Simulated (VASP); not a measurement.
## A VASP study of Mn2SeS (TPSS + D3): structure first, properties next

Wanted: the relaxed cell of Mn2SeS and its properties. The steps: rough relaxation of the start cell, relaxing cell and atoms (TPSS + D3), single point with fields (TPSS + D3) and band structure (TPSS + D3). The cell is invented: it takes the structure of COD entry 1010117, MnSe (space group 216 there), with some of its atoms replaced by other elements, volume scaled by an estimate. It may not be a known or stable phase.

Main program and level: VASP 6.6.1; TPSS with D3, spin-polarised from an antiferromagnetic start; plane waves and PAW (Se, Mn_pv, S); invented cell.

## (1) The starting structure

Before any relaxation, the start is as follows. It takes space group R3m (No. 160, trigonal). The conventional cell has a = 4.075 Å, b = 4.075 Å, c = 19.962 Å, α = 90.00°, β = 90.00°, γ = 120.00°. Se has 4 Mn at 2.50 Å nearest. Mn has 3 S at 2.50 Å and 1 Se at 2.50 Å nearest. Nearest to Mn lie 3 Se at 2.50 Å and 1 S at 2.50 Å. Nearest to S lie 4 Mn at 2.50 Å. It derives from MnSe. it takes the structure of COD entry 1010117, MnSe (space group 216 there), with some of its atoms replaced by other elements, volume scaled by an estimate. Farther neighbours and most contacts between anions are not listed.

## (2) Rough relaxation of the start cell

The start is only an estimate, so a cheap relaxation brings it near a minimum before any careful run. TPSS is an older meta-GGA. A dispersion term adds the long-range attraction that semilocal functionals lack. D3 makes the C6 coefficients depend on coordination; zero damping switches the term off at short range.

Contents of INCAR:

```
SYSTEM = Mn2SeS
PREC = Normal
ENCUT = 400
EDIFF = 1E-05
NELM = 60
ISMEAR = 0
SIGMA = 0.05
LREAL = .FALSE.
ALGO = Normal
METAGGA = TPSS
IVDW = 11
LASPH = .TRUE.
NBANDS = 27
ISPIN = 2
MAGMOM = 0 4 -4 0
LMAXMIX = 4
LORBIT = 11
LWAVE = .FALSE.
LCHARG = .FALSE.
KPAR = 2
IBRION = 2
NSW = 40
ISIF = 3
EDIFFG = -0.04
```

Contents of POSCAR:

```
Mn2SeS
1.0
    2.0374100000      1.1762990000      6.6541520000
   -2.0374100000      1.1762990000      6.6541520000
    0.0000000000     -2.3525980000      6.6541520000
Se Mn S
1 2 1
Direct
    0.6250000000      0.6250000000      0.6250000000
    0.5000000000      0.5000000000      0.5000000000
    0.0000000000      0.0000000000      0.0000000000
    0.1250000000      0.1250000000      0.1250000000
```

Contents of KPOINTS:

```
Automatic mesh
0
Gamma
5 5 5
0 0 0
```

Potentials, in the order of the species: Se, Mn_pv and S (PBE family, release 64).

On the command line:

```
mpirun -np 2 vasp_std
```

What it wrote:

```text
[banner, memory and clock lines left out]
running    2 mpi-ranks, on    1 nodes
 distrk:  each k-point on    1 cores,    2 groups
 distr:  one band on    1 cores,    1 groups

 POSCAR found type information on POSCAR SeMnS
 POSCAR found :  3 types and       4 ions
|                                                                             |
|               ----> ADVICE to this user running VASP <----                  |
|                                                                             |
|     You enforced a specific xc type in the INCAR file but a different       |
|     [... a line on the potential file left out ...]
|     I HOPE YOU KNOW WHAT YOU ARE DOING!                                     |
|                                                                             |

 LDA part: xc-table for (None), standard interpolation
 POSCAR, INCAR and KPOINTS ok, starting setup
 FFT: planning ... GRIDC
 FFT: planning ... GRID_SOFT
 FFT: planning ... GRID
 WAVECAR not read
 entering main loop
       N       E                     dE             d eps       ncg     rms          rms(c)
DAV:   1     0.290998087876E+03    0.29100E+03   -0.18794E+04  2356   0.120E+03
DAV:   2    -0.211862366295E+02   -0.31218E+03   -0.30212E+03  2094   0.363E+02
DAV:   3    -0.449403352106E+02   -0.23754E+02   -0.23462E+02  2407   0.110E+02
DAV:   4    -0.455146470706E+02   -0.57431E+00   -0.57307E+00  2385   0.165E+01
DAV:   5    -0.455230115803E+02   -0.83645E-02   -0.83627E-02  2438   0.227E+00    0.137E+01
DAV:   6    -0.556481341870E+02   -0.10125E+02   -0.48230E+01  2126   0.772E+01    0.934E+00
DAV:   7    -0.558845433813E+02   -0.23641E+00   -0.20002E+00  2211   0.133E+01    0.590E+00
DAV:   8    -0.559340353072E+02   -0.49492E-01   -0.26302E-01  2247   0.487E+00    0.273E+00
DAV:   9    -0.559426093484E+02   -0.85740E-02   -0.58908E-02  2295   0.244E+00    0.119E+00
DAV:  10    -0.559470526090E+02   -0.44433E-02   -0.20570E-02  2186   0.171E+00    0.519E-01
DAV:  11    -0.559466815139E+02    0.37110E-03   -0.63816E-03  2208   0.550E-01    0.138E-01
DAV:  12    -0.559470980285E+02   -0.41651E-03   -0.69312E-04  2193   0.247E-01    0.683E-02
DAV:  13    -0.559471850271E+02   -0.86999E-04   -0.16139E-04  2286   0.130E-01    0.410E-02
DAV:  14    -0.559472609468E+02   -0.75920E-04   -0.10629E-04  2163   0.943E-02    0.205E-02
DAV:  15    -0.559472846768E+02   -0.23730E-04   -0.35663E-05  1904   0.475E-02    0.103E-02
DAV:  16    -0.559472900112E+02   -0.53344E-05   -0.66923E-06  1335   0.201E-02
   1 F= -.57364274E+02 E0= -.57364274E+02  d E =-.573643E+02  mag=    -0.0000
 curvature:   0.00 expect dE= 0.000E+00 dE for cont linesearch  0.000E+00
 trial: gam= 0.00000 g(F)=  0.527E-01 g(S)=  0.392E+00 ort = 0.000E+00 (trialstep = 0.100E+01)
 search vector abs. value=  0.444E+00
 bond charge predicted
       N       E                     dE             d eps       ncg     rms          rms(c)
DAV:   1    -0.623197496455E+02   -0.63725E+01   -0.13148E+02  2432   0.167E+02    0.245E+01
DAV:   2    -0.561021144755E+02    0.62176E+01   -0.41181E+01  2278   0.692E+01    0.156E+01
DAV:   3    -0.560854877946E+02    0.16627E-01   -0.70950E+00  2195   0.306E+01    0.648E+00
DAV:   4    -0.560503286567E+02    0.35159E-01   -0.15521E+00  2298   0.804E+00    0.329E+00
DAV:   5    -0.560107364307E+02    0.39592E-01   -0.16659E-01  2299   0.420E+00    0.230E+00
DAV:   6    -0.560078967167E+02    0.28397E-02   -0.65651E-02  2464   0.249E+00    0.164E+00
DAV:   7    -0.559996783518E+02    0.82184E-02   -0.32920E-02  2274   0.171E+00    0.541E-01
DAV:   8    -0.560001908794E+02   -0.51253E-03   -0.53831E-03  2248   0.835E-01    0.149E-01
DAV:   9    -0.560002662101E+02   -0.75331E-04   -0.88843E-04  2299   0.241E-01    0.816E-02
DAV:  10    -0.560002534638E+02    0.12746E-04   -0.16579E-04  2390   0.106E-01    0.531E-02
DAV:  11    -0.560002639805E+02   -0.10517E-04   -0.40013E-05  2005   0.550E-02    0.177E-02
DAV:  12    -0.560002627223E+02    0.12582E-05   -0.71564E-06  1173   0.251E-02
   2 F= -.57575417E+02 E0= -.57575417E+02  d E =-.211143E+00  mag=     0.0000
[... from here on, the cycles between the ionic steps are left out ...]
   3 F= -.57577886E+02 E0= -.57577886E+02  d E =-.213612E+00  mag=    -0.0000
   4 F= -.57609153E+02 E0= -.57609153E+02  d E =-.312676E-01  mag=     0.0000
   5 F= -.57614671E+02 E0= -.57614671E+02  d E =-.367857E-01  mag=     0.0000
   6 F= -.57627623E+02 E0= -.57627623E+02  d E =-.129519E-01  mag=    -0.0000
   7 F= -.57627664E+02 E0= -.57627664E+02  d E =-.129925E-01  mag=    -0.0000
   8 F= -.57627568E+02 E0= -.57627568E+02  d E =-.128968E-01  mag=    -0.0000
   9 F= -.57627650E+02 E0= -.57627650E+02  d E =-.129788E-01  mag=    -0.0000
  10 F= -.57632431E+02 E0= -.57632431E+02  d E =-.478140E-02  mag=    -0.0000
  11 F= -.57632751E+02 E0= -.57632751E+02  d E =-.510068E-02  mag=    -0.0000
  12 F= -.57632753E+02 E0= -.57632753E+02  d E =-.510309E-02  mag=    -0.0000
  13 F= -.57632736E+02 E0= -.57632736E+02  d E =-.508611E-02  mag=    -0.0000
  14 F= -.57632830E+02 E0= -.57632830E+02  d E =-.938707E-04  mag=    -0.0000
  15 F= -.57632986E+02 E0= -.57632986E+02  d E =-.249427E-03  mag=    -0.0000
  16 F= -.57632986E+02 E0= -.57632986E+02  d E =-.249905E-03  mag=    -0.0000
  17 F= -.57632947E+02 E0= -.57632947E+02  d E =-.211110E-03  mag=    -0.0000
  18 F= -.57632983E+02 E0= -.57632983E+02  d E =-.246986E-03  mag=    -0.0000
  19 F= -.57632996E+02 E0= -.57632996E+02  d E =-.260001E-03  mag=    -0.0000
  20 F= -.57632992E+02 E0= -.57632992E+02  d E =-.255432E-03  mag=    -0.0000
 curvature:  -0.04 expect dE=-0.932E-05 dE for cont linesearch -0.102E-05
 ZBRENT: accuracy reached
 trial: gam= 0.00000 g(F)=  0.165E-03 g(S)=  0.540E-04 ort =-0.157E-03 (trialstep = 0.111E+01)
 search vector abs. value=  0.219E-03
 bond charge predicted
       N       E                     dE             d eps       ncg     rms          rms(c)
DAV:   1    -0.560851356333E+02    0.19820E-03   -0.41491E-02  2783   0.458E+00    0.198E-01
DAV:   2    -0.560860559723E+02   -0.92034E-03   -0.95375E-03  2127   0.940E-01    0.108E-01
DAV:   3    -0.560860269224E+02    0.29050E-04   -0.40281E-04  2315   0.230E-01    0.577E-02
DAV:   4    -0.560859903166E+02    0.36606E-04   -0.89654E-05  2608   0.881E-02    0.382E-02
DAV:   5    -0.560859783320E+02    0.11985E-04   -0.36950E-05  1723   0.613E-02    0.191E-02
DAV:   6    -0.560859775622E+02    0.76979E-06   -0.86186E-06  1050   0.335E-02
  21 F= -.57633009E+02 E0= -.57633009E+02  d E =-.175212E-04  mag=    -0.0000
 trial-energy change:   -0.000018  1 .order   -0.000056   -0.000243    0.000130
 step:   0.7222(harm=  0.7222)  dis= 0.00146  next Energy=   -57.633071 (dE=-0.790E-04)
 reached required accuracy - stopping structural energy minimisation
```

Run time: 11 min. Hardware: 2 MPI ranks of Intel Xeon 6975P-C (Granite Rapids), shared host; peak memory 0.62 GiB.

The logs omit lines about the potential files and the build; timing stands in the text.

Parts of OUTCAR (step 2):

```text
ion  position               nearest neighbor table
   1  0.625  0.625  0.625-   3 2.50   2 2.50   3 2.50   3 2.50
   2  0.500  0.500  0.500-   4 2.50   1 2.50   4 2.50   4 2.50
   3  0.000  0.000  0.000-   1 2.50   4 2.50   1 2.50   1 2.50
   4  0.125  0.125  0.125-   2 2.50   3 2.50   2 2.50   2 2.50

  LATTYP: Found a trigonal (rhomboedric) cell.
 ALAT       =     7.0577941090
 COS(alpha) =     0.8333332784

 Subroutine GETGRP returns: Found  6 space group operations
 (whereof  6 operations were pure point group operations)

The static configuration has the point symmetry C_3v.

 Found     19 irreducible k-points:

   k-points           NKPTS =     19   k-points in BZ     NKDIM =     19   number of bands    NBANDS=     27

   dimension x,y,z NGX =    36 NGY =   36 NGZ =   36
   dimension x,y,z NGXF=    72 NGYF=   72 NGZF=   72

   ENCUT  =  400.0 eV  29.40 Ry    5.42 a.u.  11.51 11.51 11.51*2*pi/ulx,y,z

   NELECT =      38.0000    total number of electrons

 k-points in reciprocal lattice and weights: Automatic mesh
   0.00000000  0.00000000  0.00000000       0.008
   0.20000000 -0.00000000  0.00000000       0.048
   0.40000000 -0.00000000 -0.00000000       0.048
   0.20000000  0.20000000  0.00000000       0.048
   0.40000000  0.20000000  0.00000000       0.096
  -0.40000000  0.20000000  0.00000000       0.096
  -0.20000000  0.20000000  0.00000000       0.048
   0.40000000  0.40000000  0.00000000       0.048
  -0.40000000  0.40000000  0.00000000       0.048
[...]
0.40000000  0.40000000  0.40000000       0.016
  -0.40000000  0.40000000  0.40000000       0.048

 Edisp (eV)   -1.54766

 average (electrostatic) potential at core
       1 -54.6694       2 -72.1494       3 -72.0815       4 -87.9217

 E-fermi :   4.7828

 spin component 1
 k-point     1 :       0.0000    0.0000    0.0000
  band No.  band energies     occupation
    ...
     15       2.1877      1.00000
     16       2.1877      1.00000
     17       3.2984      1.00000
     18       4.1780      1.00000
     19       4.1780      1.00000
     20       5.8662      0.00000
     21       5.8662      0.00000
     22       6.0611      0.00000
     23       7.2668      0.00000
     24       7.4633      0.00000
    ...

 k-point     2 :       0.2000   -0.0000    0.0000
  band No.  band energies     occupation
    ...
     15       1.8818      1.00000
     16       2.1345      1.00000
     17       2.9325      1.00000
     18       3.3616      1.00000
     19       3.7522      1.00000
     20       5.6287      0.00000
     21       5.9018      0.00000
     22       6.5290      0.00000
     23       6.9597      0.00000
     24       7.1067      0.00000
    ...

 k-point     3 :       0.4000   -0.0000   -0.0000
  band No.  band energies     occupation
    ...
     15       1.7948      1.00000
     16       1.9790      1.00000
     17       2.0854      1.00000
     18       2.8171      1.00000
     19       3.1633      1.00000
     20       5.5111      0.00000
     21       6.0035      0.00000
     22       6.0675      0.00000
     23       6.2761      0.00000
     24       6.5898      0.00000
    ...

 k-point     4 :       0.2000    0.2000    0.0000
  band No.  band energies     occupation
    ...
     15       1.8533      1.00000
     16       2.1179      1.00000
     17       2.9445      1.00000
     18       3.4249      1.00000
     19       3.7560      1.00000
     20       5.6652      0.00000
     21       5.8322      0.00000
     22       6.4072      0.00000
     23       6.9879      0.00000
     24       7.2475      0.00000
    ...

 k-point     5 :       0.4000    0.2000    0.0000
  band No.  band energies     occupation
    ...
     15       1.7133      1.00000
     16       1.9600      1.00000
     17       2.3293      1.00000
     18       2.8449      1.00000
     19       3.2800      1.00000
     20       5.4393      0.00000
     21       5.8566      0.00000
     22       6.1430      0.00000
     23       6.3778      0.00000
     24       6.9453      0.00000
    ...

 k-point     6 :      -0.4000    0.2000    0.0000
  band No.  band energies     occupation
    ...
     15       1.4529      1.00000
     16       1.9587      1.00000
     17       2.1360      1.00000
     18       2.6267      1.00000
     19       2.8249      1.00000
     20       5.2936      0.00000
     21       5.8483      0.00000
     22       6.0201      0.00000
     23       6.1691      0.00000
     24       6.6939      0.00000
    ...

 Edisp (eV)   -1.54703

  Total       0.05304     0.05304    -0.10845     0.00000    -0.00000    -0.00000
  in kB       0.98607     0.98607    -2.01647     0.00000    -0.00000    -0.00000
  external pressure =       -0.01 kB  Pullay stress =        0.00 kB

  energy-cutoff  :      400.00
  volume of cell :       86.17
      direct lattice vectors                 reciprocal lattice vectors
     1.989314686  1.148531173  6.285937540     0.251342839  0.145112880  0.053028420
    -1.989314686  1.148531173  6.285937540    -0.251342839  0.145112880  0.053028420
    -0.000000000 -2.297062346  6.285937540     0.000000000 -0.290225761  0.053028420

 POSITION                                       TOTAL-FORCE (eV/Angst)
 -----------------------------------------------------------------------------------
     -0.00000      0.00000     11.74264        -0.000000      0.000000      0.001210
     -0.00000      0.00000      9.31491        -0.000000      0.000000      0.007711
     -0.00000      0.00000      0.11292        -0.000000      0.000000      0.002462
     -0.00000      0.00000      2.40180         0.000000     -0.000000     -0.011384
 -----------------------------------------------------------------------------------
    total drift:                               -0.000000      0.000018     -0.003896

  FREE ENERGIE OF THE ION-ELECTRON SYSTEM (eV)
  ---------------------------------------------------
  free  energy   TOTEN  =       -57.6330091534 eV

  energy  without entropy=      -57.6330091534  energy(sigma->0) =      -57.63300915

 reached required accuracy - stopping structural energy minimisation

 total charge
# of ion       s       p       d       tot
------------------------------------------
    1        1.423   2.491   0.039   3.953
    2        0.257   6.220   4.999  11.477
    3        0.266   6.227   5.000  11.493
    4        1.305   2.475   0.000   3.780
--------------------------------------------------
tot          3.251  17.413  10.039  30.703

 magnetization (x)
# of ion       s       p       d       tot
------------------------------------------
    1       -0.005  -0.028  -0.011  -0.044
    2        0.023   0.049   4.049   4.121
    3       -0.024  -0.050  -4.035  -4.109
    4        0.006   0.025   0.000   0.031
--------------------------------------------------
tot         -0.000  -0.004   0.004  -0.001

[... 6 further parts left out ...]
```

CONTCAR:

```
Mn2SeS
   1.00000000000000
     1.9893146861150706    1.1485311729317977    6.2859375403678861
    -1.9893146861150706    1.1485311729317977    6.2859375403678861
    -0.0000000000000000   -2.2970623458635955    6.2859375403678861
  Se              Mn              S
     1     2     1
Direct
     0.6226934369274674    0.6226934369274674    0.6226934369274674
     0.4939552060959204    0.4939552060959204    0.4939552060959204
     0.0059877396698581    0.0059877396698581    0.0059877396698581
     0.1273636173067542    0.1273636173067542    0.1273636173067542
```

The magnetic state follows from one typed start and may not be the lowest. The gap is read on the k-mesh alone, so it is an upper bound where the band edges lie off the mesh. This relaxation is a rough one on cheap settings, only to bring the start near its minimum. The PAW data sets were made with PBE, which is usual practice but a small mismatch for other functionals. After so large a change of volume the plane waves of the start cell no longer fit, so the final stress carries a basis-set error. The run keeps the 6 symmetry operations of its start, so it cannot find a distortion of lower symmetry.

Step by step:

| step | energy less that of the first step (eV) | largest force (eV/Å) | pressure (GPa) | volume (Å³) |
| --- | --- | --- | --- | --- |
| 1 | 0.0000 | 0.8977 | -5.28 | 95.68 |
| 2 | -0.2111 | 0.6514 | 1.49 | 85.16 |
| 3 | -0.2136 | 0.6363 | 0.79 | 86.06 |
| 4 | -0.2449 | 0.3844 | 0.35 | 86.31 |
| 5 | -0.2504 | 0.4776 | 0.09 | 86.46 |
| 6 | -0.2633 | 0.2147 | -0.26 | 86.74 |
| 7 | -0.2634 | 0.2199 | -0.20 | 86.76 |
| 8 | -0.2633 | 0.2321 | -0.27 | 86.79 |
| 9 | -0.2634 | 0.2314 | -0.28 | 86.77 |
| 10 | -0.2682 | 0.0466 | -0.05 | 86.38 |
| 11 | -0.2685 | 0.0348 | 0.00 | 86.26 |
| 12 | -0.2685 | 0.0384 | -0.08 | 86.25 |
| 13 | -0.2685 | 0.0452 | -0.09 | 86.23 |
| 14 | -0.2686 | 0.0576 | 0.21 | 86.05 |
| 15 | -0.2687 | 0.0416 | -0.03 | 86.14 |
| 16 | -0.2687 | 0.0407 | 0.02 | 86.13 |
| 17 | -0.2687 | 0.0429 | 0.11 | 86.09 |
| 18 | -0.2687 | 0.0420 | 0.10 | 86.11 |
| 19 | -0.2687 | 0.0426 | -0.03 | 86.12 |
| 20 | -0.2687 | 0.0419 | 0.03 | 86.12 |
| 21 | -0.2687 | 0.0114 | 0.00 | 86.17 |

| conventional cell, symmetrised | before | after | change |
| --- | --- | --- | --- |
| a (Å) | 4.075 | 3.979 | -2.4 % |
| b (Å) | 4.075 | 3.979 | -2.4 % |
| c (Å) | 19.962 | 18.858 | -5.5 % |
| volume (Å³/atom) | 23.92 | 21.54 | -9.9 % |

The atoms that moved most (Å, as changes of fractional coordinates times the final cell):

| atom | dx | dy | dz | length |
| --- | --- | --- | --- | --- |
| Mn2 | 0.000 | 0.000 | -0.114 | 0.114 |
| Mn3 | 0.000 | 0.000 | 0.113 | 0.113 |
| S4 | 0.000 | 0.000 | 0.045 | 0.045 |
| Se1 | 0.000 | 0.000 | -0.043 | 0.043 |

The relaxed structure:

```xyz
4
Lattice="1.9893 1.1485 6.2859 -1.9893 1.1485 6.2859 0.0000 -2.2971 6.2859" Properties=species:S:1:pos:R:3 pbc="T T T"
Se    0.0000    0.0000   11.7426
Mn    0.0000    0.0000    9.3149
Mn    0.0000    0.0000    0.1129
S     0.0000    0.0000    2.4018
```

This step gave:

```
electrons                       : 38
bands                           : 27
irreducible k-points            : 19
symmetry operations             : 6
free energy (TOTEN)             : -57.6330 eV
Fermi energy                    : 4.783 eV
pressure                        : -0.001478 GPa
metallic                        : no
valence top at k                : 0, 0, 0
conduction bottom at k          : -0.4, 0.4, 0
least direct gap at k           : 0, 0, 0
SCF cycles over all ionic steps : 125
gap on the k-mesh               : 0.6221 eV
least direct gap on the k-mesh  : 1.343 eV
```

Spin moment in the PAW sphere by atom:

| atom | spin moment in the PAW sphere (μB) |
| --- | --- |
| Se1 | -0.04 |
| Mn2 | 4.12 |
| Mn3 | -4.11 |
| S4 | 0.03 |

It ends with a largest force of 0.011 eV/Å and a pressure of 0.00 GPa.

[end of part 1 of 4]

[Lines on the potential files, build, host, timing and source positions are cut from VASP's logs without a mark.]

[Logs are printed without paths, hosts, clocks, repeated set-up lines and the standing remarks that a program may print on its own settings, such as how far it seeks lower states.]

[Hosts, paths, dates, database ids (printed as entryN), source tags and the programs' standing remarks are cut or masked in the printed files.]

[A measured line is paired with the nearest computed mode of its activity, which favours agreement.]

[In band tables of VASP the shares of atoms and orbitals are scaled to a sum of 1 inside the atoms' spheres.]
